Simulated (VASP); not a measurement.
# Si8CO in VASP: notebook

The runs below take Si8CO through single point, with PBE+D3(BJ).

Program: VASP 6.6.1. These are calculated values, not measurements. Logs are shortened: lines on timing, memory, paths and dates and some standing lists are left out, and cuts for length are marked.

## (1) The cell of the first run

The cell holds a slab with vacuum, 10 atoms: a = 3.816 Å, b = 3.816 Å, c = 29.037 Å, α = 90.00°, β = 90.00°, γ = 120.00°.

## (2) Single point, PBE+D3(BJ)

INCAR

```
PREC     = Accurate       # precision mode
ENCUT    = 520            # plane-wave cutoff, eV
EDIFF    = 1E-6           # SCF threshold, eV
ISMEAR   = 0              # smearing method
SIGMA    = 0.05           # smearing width, eV
LREAL    = False          # projectors in reciprocal space
LASPH    = True           # aspherical terms in the spheres
NELM     = 120            # most SCF steps
ALGO     = Normal         # electronic algorithm
ISIF     = 2              # what is computed and relaxed
LWAVE    = False          # write WAVECAR
LCHARG   = False          # write CHGCAR
LDIPOL   = True         
IDIPOL   = 3            
DIPOL    = 0.5 0.5 0.379
GGA      = PE             # functional
IVDW     = 12             # dispersion correction
NBANDS   = 32             # bands
GGA_COMPAT= False        
NELMDL   = -8
```

KPOINTS

```
Automatic mesh
0
Gamma
  9 9 1
```

POSCAR

```
Si8CO
1.0
    3.8155170209      0.0000000000      0.0000000000
   -1.9077585104      3.3043346686      0.0000000000
    0.0000000000      0.0000000000     29.0374813843
Si O C
8 1 1
Direct
    0.6666666667      0.3333333333      0.1377529940
    0.3333333333      0.6666666667      0.1651887582
    0.3333333333      0.6666666667      0.2464562197
    0.6666666667      0.3333333333      0.2738919838
    0.6666666667      0.3333333333      0.3550179461
    0.3333333333      0.6666666667      0.3820480154
    0.3333333333      0.6666666667      0.4649561733
    0.6666666667      0.3333333333      0.4885920096
    0.6666666667      0.6666666667      0.6160135291
    0.6666666667      0.6666666667      0.6556175149
```

Potentials or basis: VASP PAW PBE potentials, release 64 (Si, O, C).

Command:

```bash
$ cat potpaw_PBE.64/Si/POTCAR potpaw_PBE.64/O/POTCAR potpaw_PBE.64/C/POTCAR > POTCAR
$ mpirun -np 1 vasp_std > vasp.out
```

OUTCAR:

```text
PREC = Accurate
   ENCUT = 520
   EDIFF = 1E-6
   ISMEAR = 0
   LREAL = False
   LASPH = True
   NELM = 120
   ISIF = 2
   GGA = PE
   IVDW = 12
   NELMDL = -8
 IVDW          = 12

 ion  position               nearest neighbor table
   1  0.667  0.333  0.138-   2 2.34   2 2.34   2 2.34
   2  0.333  0.667  0.165-   1 2.34   1 2.34   1 2.34   3 2.36
   3  0.333  0.667  0.246-   4 2.34   4 2.34   4 2.34   2 2.36
   4  0.667  0.333  0.274-   3 2.34   3 2.34   3 2.34   5 2.36
   5  0.667  0.333  0.355-   6 2.34   6 2.34   6 2.34   4 2.36
   6  0.333  0.667  0.382-   5 2.34   5 2.34   5 2.34   7 2.41
   7  0.333  0.667  0.465-   8 2.31   8 2.31   8 2.31   6 2.41
   8  0.667  0.333  0.489-   7 2.31   7 2.31   7 2.31
   9  0.667  0.667  0.616-  10 1.15
  10  0.667  0.667  0.656-   9 1.15

  LATTYP: Found a hexagonal cell.
 ALAT       =     3.8155170209
 C/A-ratio  =     7.6103660986

  Lattice vectors:

 A1 = (   3.8155170209,   0.0000000000,   0.0000000000)
 A2 = (  -1.9077585104,   3.3043346686,   0.0000000000)
 A3 = (   0.0000000000,   0.0000000000,  29.0374813843)

Analysis of symmetry for initial positions (statically):
=====================================================================
 Subroutine PRICEL returns:
 Original cell was already a primitive cell.

 Routine SETGRP: Setting up the symmetry group for a
 hexagonal supercell.

 Subroutine GETGRP returns: Found  1 space group operations
 (whereof  1 operations were pure point group operations)
 out of a pool of 24 trial point group operations.

The static configuration has the point symmetry C_1 .

Analysis of symmetry for dynamics (positions and initial velocities):
=====================================================================
 Subroutine PRICEL returns:
 Original cell was already a primitive cell.

 Routine SETGRP: Setting up the symmetry group for a
 hexagonal supercell.

 Subroutine GETGRP returns: Found  1 space group operations
 (whereof  1 operations were pure point group operations)
 out of a pool of 24 trial point group operations.

The dynamic configuration has the point symmetry C_1 .

 Subroutine INISYM returns: Found  1 space group operations
 (whereof  1 operations are pure point group operations),
 and found     1 'primitive' translations

----------------------------------------------------------------------------------------

                                     Primitive cell

  volume of cell :     366.0972

  direct lattice vectors                    reciprocal lattice vectors
[... 121 lines left out ...]
   IMIX   =      4    mixing-type and parameters
     AMIX     =   0.40;   BMIX     =  1.00
     AMIX_MAG =   1.60;   BMIX_MAG =  1.00
  volume/ion in A,a.u.               =      36.61       247.05
  Fermi-wavevector in a.u.,A,eV,Ry     =   0.795474  1.503227  8.609472  0.632778
  Thomas-Fermi vector in A             =   1.901809
   LORBIT       =      0    0 simple, 1 ext, 2 COOP (PROOUT), +10 PAW based schemes
   GGA     = PE    functional components
   LHFCALC =     F    Hartree Fock is set to
   AEXX    =    0.0000 exact exchange contribution
   IVDW    =    12    specifies the selected vdW correction
   LEPSILON=     F    determine dielectric tensor
   LRPA    =     F    only Hartree local field effects (RPA)
 non-spin polarized calculation
 Gauss-broadening in eV      SIGMA  =   0.05
  energy-cutoff  :      520.00
  volume of cell :      366.10
 maximum number of plane-waves:      9909
   NGX = 15   NGY = 15   NGZ =107

 dipolmoment           0.000000      0.000000     -0.000206 electrons x Angstroem

 number of electron      41.9999995 magnetization

 dipolmoment           0.000000      0.000000      0.012547 electrons x Angstroem

 Free energy of the ion-electron system (eV)
  ---------------------------------------------------
  ext. energy  EPLUGINS =         0.00000000
  ---------------------------------------------------
  free energy    TOTEN  =       -55.46891559 eV

  energy without entropy =      -55.46378328  energy(sigma->0) =      -55.46634943

 E-fermi :   0.2859     XC(G=0):  -5.4622

 val. band max:        0.2414242548   @ k =   0.1111   0.0000   0.0000
 cond. band min:       0.3175180772   @ k =  -0.2222  -0.4444   0.0000
 fundamental gap:      0.0760938225
 Fermi energy:         0.2858898665

 k-point     1 :       0.0000    0.0000    0.0000
  band No.  band energies     occupation
      1     -24.5518      2.00000
      2     -11.5967      2.00000
      3     -11.0610      2.00000
      4     -10.3348      2.00000
      5      -9.6622      2.00000
      6      -9.4895      2.00000
[... 829 lines left out ...]
     31       3.7817      0.00000
     32       4.8283      0.00000

 [... further k-points ...]

------------------------ aborting loop because EDIFF is reached ----------------------------------------

 vacuum level on the upper side and lower side of the slab       (xc-potential included)         0.075        -0.210

 Edisp (eV)   -2.39604

 E8    (eV) :    -0.9967

  FORCE on cell =-STRESS in cart. coord.  units (eV):
  Direction    XX          YY          ZZ          XY          YZ          ZX
  --------------------------------------------------------------------------------------
  -------------------------------------------------------------------------------------
  Total       0.42684     0.43992    -1.25541    -0.00689     0.01685    -0.01743
  in kB       1.86800     1.92525    -5.49415    -0.03013     0.07376    -0.07629
  external pressure =       -0.57 kB  Pullay stress =        0.00 kB

 VOLUME and BASIS-vectors are now :
 -----------------------------------------------------------------------------
  energy-cutoff  :      520.00
  volume of cell :      366.10
      direct lattice vectors                 reciprocal lattice vectors
     3.815517021  0.000000000  0.000000000     0.262087679  0.151316392  0.000000000
    -1.907758510  3.304334669  0.000000000     0.000000000  0.302632784  0.000000000
     0.000000000  0.000000000 29.037481384     0.000000000  0.000000000  0.034438249

 POSITION                                       TOTAL-FORCE (eV/Angst)
 -----------------------------------------------------------------------------------
      1.90776      1.10144      4.00000         0.000112      0.001059      0.482079
     -0.00000      2.20289      4.79667         0.000392     -0.000298     -0.650597
     -0.00000      2.20289      7.15647        -0.000694     -0.000642      0.236500
      1.90776      1.10144      7.95313         0.000484      0.000308     -0.058583
      1.90776      1.10144     10.30883         0.000263     -0.000256      0.023830
     -0.00000      2.20289     11.09371         0.001068      0.000655      0.017698
     -0.00000      2.20289     13.50116         0.000815      0.000381     -0.009984
      1.90776      1.10144     14.18748         0.001664     -0.007616     -0.010314
      1.27184      2.20289     17.88748        -0.006508      0.010319      0.680830
      1.27184      2.20289     19.03748         0.002405     -0.003911     -0.711459
 -----------------------------------------------------------------------------------
    total drift:                               -0.000348     -0.000660      0.000852

  FREE ENERGIE OF THE ION-ELECTRON SYSTEM (eV)
  ---------------------------------------------------
  free  energy   TOTEN  =       -57.8649599458 eV

  energy  without entropy=      -57.8598276332  energy(sigma->0) =      -57.86239379

 vacuum level on the upper side and lower side of the slab         5.276         5.001
```

OSZICAR:

```text
N       E                     dE             d eps       ncg     rms          rms(c)
DAV:   1     0.202184014880E+03    0.20218E+03   -0.15136E+04  2624   0.101E+03
DAV:   2    -0.323472386183E+02   -0.23453E+03   -0.22667E+03  3512   0.186E+02
DAV:   3    -0.564512790790E+02   -0.24104E+02   -0.23750E+02  3264   0.608E+01
[... 32 lines left out ...]
DAV:  36    -0.554689046048E+02   -0.11963E-04   -0.39410E-05  3128   0.156E-02    0.328E-02
DAV:  37    -0.554689107239E+02   -0.61192E-05   -0.76610E-06  3504   0.719E-03    0.141E-02
DAV:  38    -0.554689123241E+02   -0.16002E-05   -0.11258E-06  2296   0.308E-03    0.640E-03
DAV:  39    -0.554689147088E+02   -0.23846E-05   -0.16371E-06  2672   0.520E-03    0.469E-03
DAV:  40    -0.554689155890E+02   -0.88022E-06   -0.71202E-07  2424   0.307E-03
   1 F= -.57864960E+02 E0= -.57862394E+02  d E =-.513231E-02
```

stdout:

```text
POSCAR found type information on POSCAR SiO C
 POSCAR found :  3 types and      10 ions
 scaLAPACK will be used
 LDA part: xc-table for (Slater+PW92), standard interpolation
 POSCAR, INCAR and KPOINTS ok, starting setup
 FFT: planning ... GRIDC
 FFT: planning ... GRID_SOFT
 FFT: planning ... GRID
 WAVECAR not read
 entering main loop
```

It took 39 min on 1 thread of Oxide Virtual Turin-like, shared host; peak memory 0.66 GiB.

Results:

```yaml
Free_energy: -57.8650 eV
Largest_force: 0.711 eV/Å
Band_gap_on_the_k_mesh: zero (bands 21 and 22 overlap by 0.31 eV)
Dispersion_energy_per_atom: -0.240 eV
```

Forces in eV/Å, atoms in the order of the input:
```
Si   0.000  0.001  0.482
Si   0.000  0.000 -0.651
Si  -0.001 -0.001  0.236
Si   0.000  0.000 -0.059
Si   0.000  0.000  0.024
Si   0.001  0.001  0.018
Si   0.001  0.000 -0.010
Si   0.002 -0.008 -0.010
O   -0.007  0.010  0.681
C    0.002 -0.004 -0.711
```

Levels at points of the mesh, in eV from the Fermi level:
| k point | band 18 | band 19 | band 20 | band 21 | band 22 | band 23 | band 24 | band 25 |
| --- | --- | --- | --- | --- | --- | --- | --- | --- |
| (0.00, 0.00, 0.00) | -0.32 | -0.26 | 0.12 | 0.12 | 0.73 | 1.48 | 2.01 | 2.49 |

## (3) Single point, PBE+D3(BJ)

INCAR

```
SYSTEM = Si8CO
PREC     = Accurate       ! precision mode
ENCUT    = 520            ! plane-wave cutoff, eV
EDIFF    = 1E-6           ! SCF threshold, eV
ISMEAR   = 0              ! smearing method
SIGMA    = 0.05           ! smearing width, eV
LREAL    = .False.        ! projectors in reciprocal space
LASPH    = .True.         ! aspherical terms in the spheres
NELM     = 120            ! most SCF steps
ALGO     = Normal         ! electronic algorithm
ISIF     = 2              ! what is computed and relaxed
LWAVE    = .False.        ! write WAVECAR
LCHARG   = .False.        ! write CHGCAR
LDIPOL   = .True.       
IDIPOL   = 3            
DIPOL    = 0.5 0.5 0.379
GGA      = PE             ! functional
IVDW     = 12             ! dispersion correction
NBANDS   = 32             ! bands
GGA_COMPAT= .False.      
NELMDL   = -8
```

KPOINTS

```
Automatic mesh
0
Gamma
  9 9 1
  0 0 0
```

POSCAR: that of step 2 with these lines changed.

```diff
@@ -16,3 +16,3 @@
     0.6666666667      0.3333333333      0.4885920096
-    0.6666666667      0.6666666667      0.6160135291
-    0.6666666667      0.6666666667      0.6556175149
+    0.6666666667      0.5000000000      0.6160135291
+    0.6666666667      0.5000000000      0.6556175149
```

Potentials or basis: VASP PAW PBE potentials, release 64 (Si, O, C).

Command:

```bash
$ cat potpaw_PBE.64/Si/POTCAR potpaw_PBE.64/O/POTCAR potpaw_PBE.64/C/POTCAR > POTCAR
$ mpirun -np 1 vasp_std > vasp.out
```

Wall time 23 min (1 thread of Oxide Virtual Turin-like, shared host); peak memory 0.65 GiB.

The run converged. Its results:

| Property | Result |
| --- | --- |
| Free energy | -57.8591 eV |
| Largest force | 0.715 eV/Å |
| Band gap on the k mesh | zero (bands 21 and 22 overlap by 0.30 eV) |
| Dispersion energy per atom | -0.240 eV |

Forces on the atoms (eV/Å):
```
Si   0.000  0.001  0.482
Si   0.000  0.000 -0.650
Si   0.000  0.000  0.237
Si   0.000  0.000 -0.060
Si   0.000  0.000  0.025
Si   0.000  0.000  0.016
Si   0.000  0.000 -0.012
Si   0.004 -0.008 -0.026
O   -0.008  0.012  0.704
C    0.003 -0.005 -0.715
```

Levels at points of the mesh, in eV from the Fermi level:
| k point | band 18 | band 19 | band 20 | band 21 | band 22 | band 23 | band 24 | band 25 |
| --- | --- | --- | --- | --- | --- | --- | --- | --- |
| (0.00, 0.00, 0.00) | -0.32 | -0.26 | 0.12 | 0.12 | 0.73 | 1.48 | 2.01 | 2.49 |

## (4) Single point, PBE+D3(BJ)

INCAR

```
  PREC = Accurate
  ENCUT = 520
  EDIFF = 1E-6
  ISMEAR = 0
  SIGMA = 0.05
  LREAL = F
  LASPH = T
  NELM = 120
  ALGO = Normal
  ISIF = 2
  LWAVE = F
  LCHARG = T
  LDIPOL = T
  IDIPOL = 3
  DIPOL = 0.5 0.5 0.379
  GGA = PE
  IVDW = 12
  LELF = T
  LVHAR = T
  LVACPOTAV = T
  NBANDS = 32
  GGA_COMPAT = F
  NELMDL = -8
```

KPOINTS

```
regular mesh
0
Gamma
  9 9 1
```

POSCAR: that of step 3 with these lines changed.

```diff
@@ -16,3 +16,3 @@
     0.6666666667      0.3333333333      0.4885920096
-    0.6666666667      0.5000000000      0.6160135291
-    0.6666666667      0.5000000000      0.6556175149
+    0.8333333333      1.0000000000      0.6160135291
+    0.8333333333      1.0000000000      0.6556175149
```

Potentials or basis: VASP PAW PBE potentials, release 64 (Si, O, C).

Command:

```bash
$ cat potpaw_PBE.64/Si/POTCAR potpaw_PBE.64/O/POTCAR potpaw_PBE.64/C/POTCAR > POTCAR
$ mpirun -np 1 vasp_std > vasp.out
```

OUTCAR:

```text
PREC = Accurate
   ENCUT = 520
   EDIFF = 1E-6
   ISMEAR = 0
   LREAL = F
   LASPH = T
   NELM = 120
   ISIF = 2
   GGA = PE
   IVDW = 12
   NELMDL = -8
 IVDW          = 12

 ion  position               nearest neighbor table
   1  0.667  0.333  0.138-   2 2.34   2 2.34   2 2.34
   2  0.333  0.667  0.165-   1 2.34   1 2.34   1 2.34   3 2.36
   3  0.333  0.667  0.246-   4 2.34   4 2.34   4 2.34   2 2.36
   4  0.667  0.333  0.274-   3 2.34   3 2.34   3 2.34   5 2.36
   5  0.667  0.333  0.355-   6 2.34   6 2.34   6 2.34   4 2.36
[... 1070 lines left out ...]
  in kB       1.90068     1.90323    -5.64955    -0.03850    -0.03340     0.01975
  external pressure =       -0.62 kB  Pullay stress =        0.00 kB

 VOLUME and BASIS-vectors are now :
 -----------------------------------------------------------------------------
  energy-cutoff  :      520.00
  volume of cell :      366.10
      direct lattice vectors                 reciprocal lattice vectors
     3.815517021  0.000000000  0.000000000     0.262087679  0.151316392  0.000000000
    -1.907758510  3.304334669  0.000000000     0.000000000  0.302632784  0.000000000
     0.000000000  0.000000000 29.037481384     0.000000000  0.000000000  0.034438249

 POSITION                                       TOTAL-FORCE (eV/Angst)
 -----------------------------------------------------------------------------------
      1.90776      1.10144      4.00000         0.000837     -0.000109      0.482486
     -0.00000      2.20289      4.79667        -0.000217      0.000146     -0.651003
     -0.00000      2.20289      7.15647        -0.001025     -0.000109      0.236534
      1.90776      1.10144      7.95313         0.000383      0.000085     -0.058229
      1.90776      1.10144     10.30883        -0.000218      0.000108      0.023389
     -0.00000      2.20289     11.09371         0.000926      0.000207      0.017615
     -0.00000      2.20289     13.50116         0.000561      0.000158     -0.008196
      1.90776      1.10144     14.18748        -0.005375      0.001689     -0.002960
      3.17960      0.00000     17.88748         0.006033     -0.003443      0.672340
      3.17960      0.00000     19.03748        -0.001906      0.001269     -0.711976
 -----------------------------------------------------------------------------------
    total drift:                                0.000653      0.000024      0.001180

  FREE ENERGIE OF THE ION-ELECTRON SYSTEM (eV)
  ---------------------------------------------------
  free  energy   TOTEN  =       -57.8676263197 eV

  energy  without entropy=      -57.8624660341  energy(sigma->0) =      -57.86504618

 vacuum level on the upper side and lower side of the slab         5.314         5.101
```

stdout:

```text
POSCAR found type information on POSCAR SiO C
 POSCAR found :  3 types and      10 ions
 scaLAPACK will be used
 LDA part: xc-table for (Slater+PW92), standard interpolation
 POSCAR, INCAR and KPOINTS ok, starting setup
 FFT: planning ... GRIDC
 FFT: planning ... GRID_SOFT
 FFT: planning ... GRID
 WAVECAR not read
 entering main loop
 -----------------------------------------------------------------------------
|                                                                             |
|           W    W    AA    RRRRR   N    N  II  N    N   GGGG   !!!           |
|           W    W   A  A   R    R  NN   N  II  NN   N  G    G  !!!           |
|           W    W  A    A  R    R  N N  N  II  N N  N  G       !!!           |
|           W WW W  AAAAAA  RRRRR   N  N N  II  N  N N  G  GGG   !            |
|           WW  WW  A    A  R   R   N   NN  II  N   NN  G    G                |
|           W    W  A    A  R    R  N    N  II  N    N   GGGG   !!!           |
|                                                                             |
|     Did not find any points to average over, which means that no vacuum     |
|     field-free region was found. Please increase the size of  your cell     |
|     in the dimension of the dipole correction to obtain accurate            |
|     workfunction values.                                                    |
|                                                                             |
 -----------------------------------------------------------------------------
```

Run time: 20 min. Hardware: 1 thread of Oxide Virtual Turin-like, shared host; peak memory 0.65 GiB.

What came out:

* Free energy: -57.8676 eV
* Largest force: 0.712 eV/Å
* Band gap on the k mesh: zero (bands 21 and 22 overlap by 0.31 eV)
* Dispersion energy per atom: -0.240 eV

Forces on the atoms (eV/Å):
```
Si   0.001  0.000  0.482
Si   0.000  0.000 -0.651
Si  -0.001  0.000  0.237
Si   0.000  0.000 -0.058
Si   0.000  0.000  0.023
Si   0.001  0.000  0.018
Si   0.001  0.000 -0.008
Si  -0.005  0.002 -0.003
O    0.006 -0.003  0.672
C   -0.002  0.001 -0.712
```

## (5) Summary

```csv
cell,gap on the mesh (eV),largest force (eV/Å)
"as given, atomic positions A",none,0.71
"as given, atomic positions B",none,0.71
"as given, atomic positions C",none,0.71
```

Alike in all rows: task single point; level PBE+D3(BJ); potentials or basis VASP PAW PBE potentials, release 64 (Si, O, C); no spin polarisation; k mesh 9 × 9 × 1; cutoff (eV) 520; smearing gaussian 0.05 eV.

Absolute energies hang on the potentials; compare differences alone.

The gap in the log of VASP goes by the Fermi energy; the results here count the filled bands.